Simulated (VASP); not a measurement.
# Li2ScFeSi4O12 (C2) in VASP: electric field gradients with PBEsol

Aim: the electric field gradients of Li2ScFeSi4O12 with PBEsol.

Program: VASP 6.6.1. These are calculated values, not measurements. Logs are shortened: lines on timing, memory, paths and dates and some standing lists are left out, and cuts for length are marked.

## (1) The cell of the first run

The structure is monoclinic, space group C2 (No. 5). The conventional cell has a = 9.907 Å, b = 8.921 Å, c = 5.391 Å, α = 90.00°, β = 110.64°, γ = 90.00°. Within 2.5 Å of Fe (site symmetry 2) lie 6 O at 1.92 to 2.27 Å. Sc (site symmetry 2) has 6 O at 2.01 to 2.25 Å within 2.7 Å. Si (site symmetry 1) has 4 O at 1.62 to 1.64 Å within 2.2 Å. Within 2.1 Å of Si (site symmetry 1) lie 4 O at 1.60 to 1.65 Å. Within 2.3 Å of O (site symmetry 1) lie 1 Si at 1.64 Å and 1 Li at 2.01 Å and 1 Sc at 2.11 Å and 1 Fe at 2.27 Å. Within 2.3 Å of O (site symmetry 1) lie 1 Si at 1.65 Å and 1 Fe at 2.05 Å and 1 Li at 2.07 Å and 1 Sc at 2.25 Å. Within 2.2 Å of O (site symmetry 1) lie 1 Si at 1.62 Å and 1 Fe at 1.92 Å and 1 Li at 2.15 Å. Within 2.2 Å of O (site symmetry 1) lie 2 Si at 1.64 Å.

## (2) Electric field gradients, PBEsol, collinear spin, ferromagnetic start

INCAR reads:

```
PREC = Accurate ; ENCUT = 520
EDIFF = 1E-8 ; ISMEAR = -1
SIGMA = 0.02 ; LREAL = Auto
LASPH = True ; NELM = 150
ALGO = Normal ; ISIF = 2
LWAVE = False ; LCHARG = False
ISPIN = 2 ; MAGMOM = 3.9 0 0 0 0 0 0 0 0 0 0 0 0 0 0 0 0 0 0 0
LORBIT = 11 ; LMAXMIX = 4
GGA = PS ; LEFG = True
NBANDS = 76 ; KPAR = 4
```

KPOINTS reads:

```
regular mesh
0
Gamma
  4 4 5
```

POSCAR reads:

```
Li2ScFeSi4O12
1.0
    4.9533400000     -4.4603730000      0.0000000000
    4.9533400000      4.4603730000      0.0000000000
   -1.9004680000      0.0000000000      5.0453440000
Fe Sc Si O Li
1 1 4 12 2
Direct
    0.8870083243      0.1129916757      0.0000000000
    0.1041698311      0.8958301689      0.5000000000
    0.7918839911      0.6155369291      0.9778571739
    0.6178210353      0.7904800397      0.4813550715
    0.3844630709      0.2081160089      0.0221428261
    0.2095199603      0.3821789647      0.5186449285
    0.9652062887      0.7954344609      0.0910774939
    0.7953543477      0.9684714229      0.6059063969
    0.8789638381      0.3759595996      0.9148248046
    0.6562979202      0.6476805402      0.1989803359
    0.3816795297      0.8788242444      0.4139443539
    0.6471453500      0.6469855775      0.6937139955
    0.3523194598      0.3437020798      0.8010196641
    0.6240404004      0.1210361619      0.0851751954
    0.3530144225      0.3528546500      0.3062860045
    0.1211757556      0.6183204703      0.5860556461
    0.2045655391      0.0347937113      0.9089225061
    0.0315285771      0.2046456523      0.3940936031
    0.2429897143      0.7570102857      0.0000000000
    0.7508546438      0.2491453562      0.5000000000
```

Potentials or basis: VASP PAW PBE potentials, release 64 (Fe, Sc_sv, Si, O, Li_sv).

Launch:

```
$ cat potpaw_PBE.64/Fe/POTCAR potpaw_PBE.64/Sc_sv/POTCAR potpaw_PBE.64/Si/POTCAR potpaw_PBE.64/O/POTCAR potpaw_PBE.64/Li_sv/POTCAR > POTCAR
$ mpirun -np 4 vasp_std > vasp.out
```

OUTCAR:

```text
PREC = Accurate
   ENCUT = 520
   EDIFF = 1E-8
   ISMEAR = -1
   LREAL = Auto
   LASPH = True
   NELM = 150
   ISIF = 2
   ISPIN = 2
   LORBIT = 11
   GGA = PS

 ion  position               nearest neighbor table
   1  0.887  0.113  0.000-   9 1.92  14 1.92   8 2.05  18 2.05  17 2.27   7 2.27
   2  0.104  0.896  0.500-  11 2.01  16 2.01   7 2.11  17 2.11   8 2.25  18 2.25  19 2.97  19 2.97
                             3 3.28   5 3.28
   3  0.792  0.616  0.978-   9 1.62  12 1.64  10 1.64   7 1.64   4 3.10   4 3.13   2 3.28
   4  0.618  0.790  0.481-  11 1.60  12 1.64  10 1.64   8 1.65   3 3.10   3 3.13
   5  0.384  0.208  0.022-  14 1.62  15 1.64  13 1.64  17 1.64   6 3.10   6 3.13   2 3.28
   6  0.210  0.382  0.519-  16 1.60  15 1.64  13 1.64  18 1.65   5 3.10   5 3.13
   7  0.965  0.795  0.091-   3 1.64  19 2.01   2 2.11   1 2.27
   8  0.795  0.968  0.606-   4 1.65   1 2.05  20 2.07   2 2.25
   9  0.879  0.376  0.915-   3 1.62   1 1.92  20 2.15
  10  0.656  0.648  0.199-   3 1.64   4 1.64
  11  0.382  0.879  0.414-   4 1.60   2 2.01  19 2.15
  12  0.647  0.647  0.694-   3 1.64   4 1.64
  13  0.352  0.344  0.801-   5 1.64   6 1.64
  14  0.624  0.121  0.085-   5 1.62   1 1.92  20 2.15
  15  0.353  0.353  0.306-   5 1.64   6 1.64
  16  0.121  0.618  0.586-   6 1.60   2 2.01  19 2.15
  17  0.205  0.035  0.909-   5 1.64  19 2.01   2 2.11   1 2.27
  18  0.032  0.205  0.394-   6 1.65   1 2.05  20 2.07   2 2.25
  19  0.243  0.757  0.000-   7 2.01  17 2.01  16 2.15  11 2.15   2 2.97   2 2.97
  20  0.751  0.249  0.500-   8 2.07  18 2.07  14 2.15   9 2.15

  LATTYP: Found a base centered monoclinic cell.
 ALAT       =     9.9066800000
 B/A-ratio  =     0.9004778594
 C/A-ratio  =     0.5442194042
 COS(beta)  =    -0.3524994177

  Lattice vectors:

 A1 = (   4.9533400000,  -4.4603730000,   0.0000000000)
 A2 = (   4.9533400000,   4.4603730000,   0.0000000000)
 A3 = (  -1.9004680000,   0.0000000000,   5.0453440000)

Analysis of symmetry for initial positions (statically):
=====================================================================
 Subroutine PRICEL returns:
 Original cell was already a primitive cell.

 Routine SETGRP: Setting up the symmetry group for a
 base centered monoclinic supercell.

 Subroutine GETGRP returns: Found  2 space group operations
 (whereof  2 operations were pure point group operations)
 out of a pool of  4 trial point group operations.

The static configuration has the point symmetry C_2 .

Analysis of symmetry for dynamics (positions and initial velocities):
=====================================================================
 Subroutine PRICEL returns:
 Original cell was already a primitive cell.
[... 3653 lines left out ...]
      4.00311      3.53110      2.52267         0.000000      0.036701      0.000000
      5.11305     -0.78657      4.93363         0.071216      0.146808      0.060587
      6.06099      0.77012      2.42860         0.044747     -0.073292      0.037902
      2.89316     -0.78657      0.11172        -0.071216      0.146808     -0.060587
      1.94522      0.77012      2.61674        -0.044747     -0.073292     -0.037902
[... 12 lines left out ...]
      4.95334      2.29272      0.00000         0.000000      0.024687      0.000000
      4.00311     -2.23781      2.52267         0.000000     -0.028479      0.000000
 -----------------------------------------------------------------------------------
    total drift:                               -0.000000      0.001043     -0.000000

  FREE ENERGIE OF THE ION-ELECTRON SYSTEM (eV)
  ---------------------------------------------------
  free  energy   TOTEN  =      -157.9497635796 eV

  energy  without entropy=     -157.9497635796  energy(sigma->0) =     -157.94976358

 Electric field gradients (V/A^2)
---------------------------------------------------------------------
 ion       V_xx      V_yy      V_zz      V_xy      V_xz      V_yz
---------------------------------------------------------------------
   1     -11.565    11.651    -0.085    -0.000     0.953     0.000
   2       3.964     4.904    -8.868    -0.000     8.174     0.000
   3      -3.378     2.267     1.111   -17.777    -4.605    -7.392
   4       2.423    -7.303     4.880    17.872    -4.873    11.520
   5      -3.378     2.267     1.111    17.777    -4.605     7.392
   6       2.423    -7.303     4.880   -17.872    -4.873   -11.520
[... 12 lines left out ...]
  19       0.026     0.545    -0.571    -0.000    -0.575    -0.000
  20       0.141     0.516    -0.657    -0.000    -0.360     0.000
---------------------------------------------------------------------

 Electric field gradients after diagonalization (V/A^2)
 (convention: |V_zz| > |V_xx| > |V_yy|)
----------------------------------------------------------------------
 ion       V_xx      V_yy      V_zz     asymmetry (V_yy - V_xx)/ V_zz
----------------------------------------------------------------------
   1     -11.644    -0.007    11.651       0.999
   2       7.939     4.904   -12.843       0.236
   3      17.909     3.703   -21.612       0.657
   4      17.228     8.554   -25.782       0.336
   5      17.909     3.703   -21.612       0.657
   6      17.228     8.554   -25.782       0.336
[... 12 lines left out ...]
  19       0.545     0.375    -0.920       0.185
  20       0.516     0.279    -0.795       0.298
----------------------------------------------------------------------

           NMR quadrupolar parameters

 Cq : quadrupolar parameter    Cq=e*Q*V_zz/h
 eta: asymmetry parameters     (V_yy - V_xx)/ V_zz
 Q  : nuclear electric quadrupole moment in mb (millibarn)
----------------------------------------------------------------------
 ion       Cq(MHz)       eta       Q (mb)
----------------------------------------------------------------------
   1       0.028       0.999       1.000
   2      -0.031       0.236       1.000
   3      -0.052       0.657       1.000
   4      -0.062       0.336       1.000
   5      -0.052       0.657       1.000
   6      -0.062       0.336       1.000
[... 12 lines left out ...]
  19      -0.002       0.185       1.000
  20      -0.002       0.298       1.000
----------------------------------------------------------------------

 total charge

# of ion       s       p       d       tot
------------------------------------------
    1        0.349   0.494   5.825   6.667
    2        2.215   6.263   1.018   9.495
    3        0.656   0.996   0.000   1.652
    4        0.657   0.997   0.000   1.654
    5        0.656   0.996   0.000   1.652
    6        0.657   0.997   0.000   1.654
[... 12 lines left out ...]
   19        2.012   0.047   0.000   2.059
   20        2.010   0.042   0.000   2.052
--------------------------------------------------
tot         27.805  53.991   6.842  88.638

 magnetization (x)

# of ion       s       p       d       tot
------------------------------------------
    1        0.013   0.028   3.982   4.024
    2        0.000   0.001   0.002   0.003
    3        0.004   0.008   0.000   0.011
    4        0.001   0.003   0.000   0.004
    5        0.004   0.008   0.000   0.011
    6        0.001   0.003   0.000   0.004
[... 12 lines left out ...]
   19        0.000   0.000   0.000   0.000
   20        0.001   0.000   0.000   0.001
--------------------------------------------------
tot          0.071   0.700   3.984   4.755
```

stdout:

```text
POSCAR found type information on POSCAR FeScSiO Li
 POSCAR found :  5 types and      20 ions
 scaLAPACK will be used
 -----------------------------------------------------------------------------
|                                                                             |
|                                                                             |
|     You enforced a specific xc type in the INCAR file but a different       |
|     I HOPE YOU KNOW WHAT YOU ARE DOING!                                     |
|                                                                             |
 -----------------------------------------------------------------------------

 LDA part: xc-table for (Slater+PW92), standard interpolation
 POSCAR, INCAR and KPOINTS ok, starting setup
 FFT: planning ... GRIDC
 FFT: planning ... GRID_SOFT
 FFT: planning ... GRID
 WAVECAR not read
 entering main loop
ion   1

ion   2

ion   3
     0.0000353     1.5865762     0.8769450     0.3507486     0.3541842     0.3199751
     0.0000487     1.5865762     0.8769450     0.3507486     0.3541842     0.3199751
     0.0000670     1.5865762     0.8769450     0.3507486     0.3541842     0.3199751
     0.0000923     1.5865762     0.8769450     0.3507486     0.3541842     0.3199751
[... 105 lines left out ...]
ion  13
     0.0000293    -4.2127769    10.5983422   -10.0146055     6.6609828     1.5730619
     0.0000403    -4.2127768    10.5983421   -10.0146054     6.6609827     1.5730619
```

Run time: 9 min. Hardware: 4 MPI ranks of Intel Xeon Platinum 8488C (Sapphire Rapids), shared host; peak memory 0.77 GiB.

Results:

* Free energy: -157.9498 eV
* Largest force: 0.480 eV/Å
* Band gap on the k mesh: 1.16 eV (least direct gap 1.18 eV)
* Net moment: 5.00 μB per cell
* Site moments: Fe +4.02; Sc +0.00; Si +0.01, +0.00 (each value once); O +0.06, +0.10, +0.17, +0.01 (each value once); Li +0.00 μB
* Largest electric field gradient by atom: Fe +11.7; Sc -12.8; Si -21.6, -25.8 (each value once); O +49.3, +49.1, +57.8, +85.9, +45.3, +84.5 (each value once); Li -0.9, -0.8 V/Å²
* Valence electrons inside the program's atomic spheres: Fe 6.67; Sc 9.49; Si 1.65; O 5.12, 5.11, 5.10, 5.21, 5.13 (each value once); Li 2.06, 2.05

Forces in eV/Å, atoms in the order of the input:
```
Fe   0.000  0.115  0.000
Sc   0.000  0.037  0.000
Si   0.071  0.147  0.061
Si   0.045 -0.073  0.038
Si  -0.071  0.147 -0.061
Si  -0.045 -0.073 -0.038
O    0.326 -0.049  0.172
O    0.347 -0.027  0.111
O   -0.218 -0.422 -0.067
O   -0.185 -0.017 -0.068
O   -0.200  0.397 -0.081
O   -0.215 -0.029 -0.081
O    0.185 -0.017  0.068
O    0.218 -0.422  0.067
O    0.215 -0.029  0.081
O    0.200  0.397  0.081
O   -0.326 -0.049 -0.172
O   -0.347 -0.027 -0.111
Li   0.000  0.025  0.000
Li   0.000 -0.028  0.000
```

Electric field gradients, principal values (V/Å²):
| atom | least | middle | greatest (by size) |
| --- | --- | --- | --- |
| 1 Fe | -0.007 | -11.644 | 11.651 |
| 2 Sc | 4.904 | 7.939 | -12.843 |
| 3 Si | 3.703 | 17.909 | -21.612 |
| 4 Si | 8.554 | 17.228 | -25.782 |
| 5 Si | 3.703 | 17.909 | -21.612 |
| 6 Si | 8.554 | 17.228 | -25.782 |
| 7 O | -10.331 | -38.979 | 49.311 |
| 8 O | -9.647 | -39.423 | 49.070 |
| 9 O | -23.809 | -34.018 | 57.826 |
| 10 O | -39.514 | -46.372 | 85.886 |
| 11 O | -15.968 | -29.360 | 45.328 |
| 12 O | -39.710 | -44.829 | 84.539 |
| 13 O | -39.514 | -46.372 | 85.886 |
| 14 O | -23.809 | -34.018 | 57.826 |
| 15 O | -39.710 | -44.829 | 84.539 |
| 16 O | -15.968 | -29.360 | 45.328 |
| 17 O | -10.331 | -38.979 | 49.311 |
| 18 O | -9.647 | -39.423 | 49.070 |
| 19 Li | 0.375 | 0.545 | -0.920 |
| 20 Li | 0.279 | 0.516 | -0.795 |

Caveat: without QUAD_EFG the Cq values of the log hold for a quadrupole moment of 1 mb, not for the nuclei; the PAW data sets were made with another functional, which shifts forces and pressure a little; a cell with one magnetic atom can't hold antiferromagnetic order, which such compounds often take. A k mesh can miss the band edges.
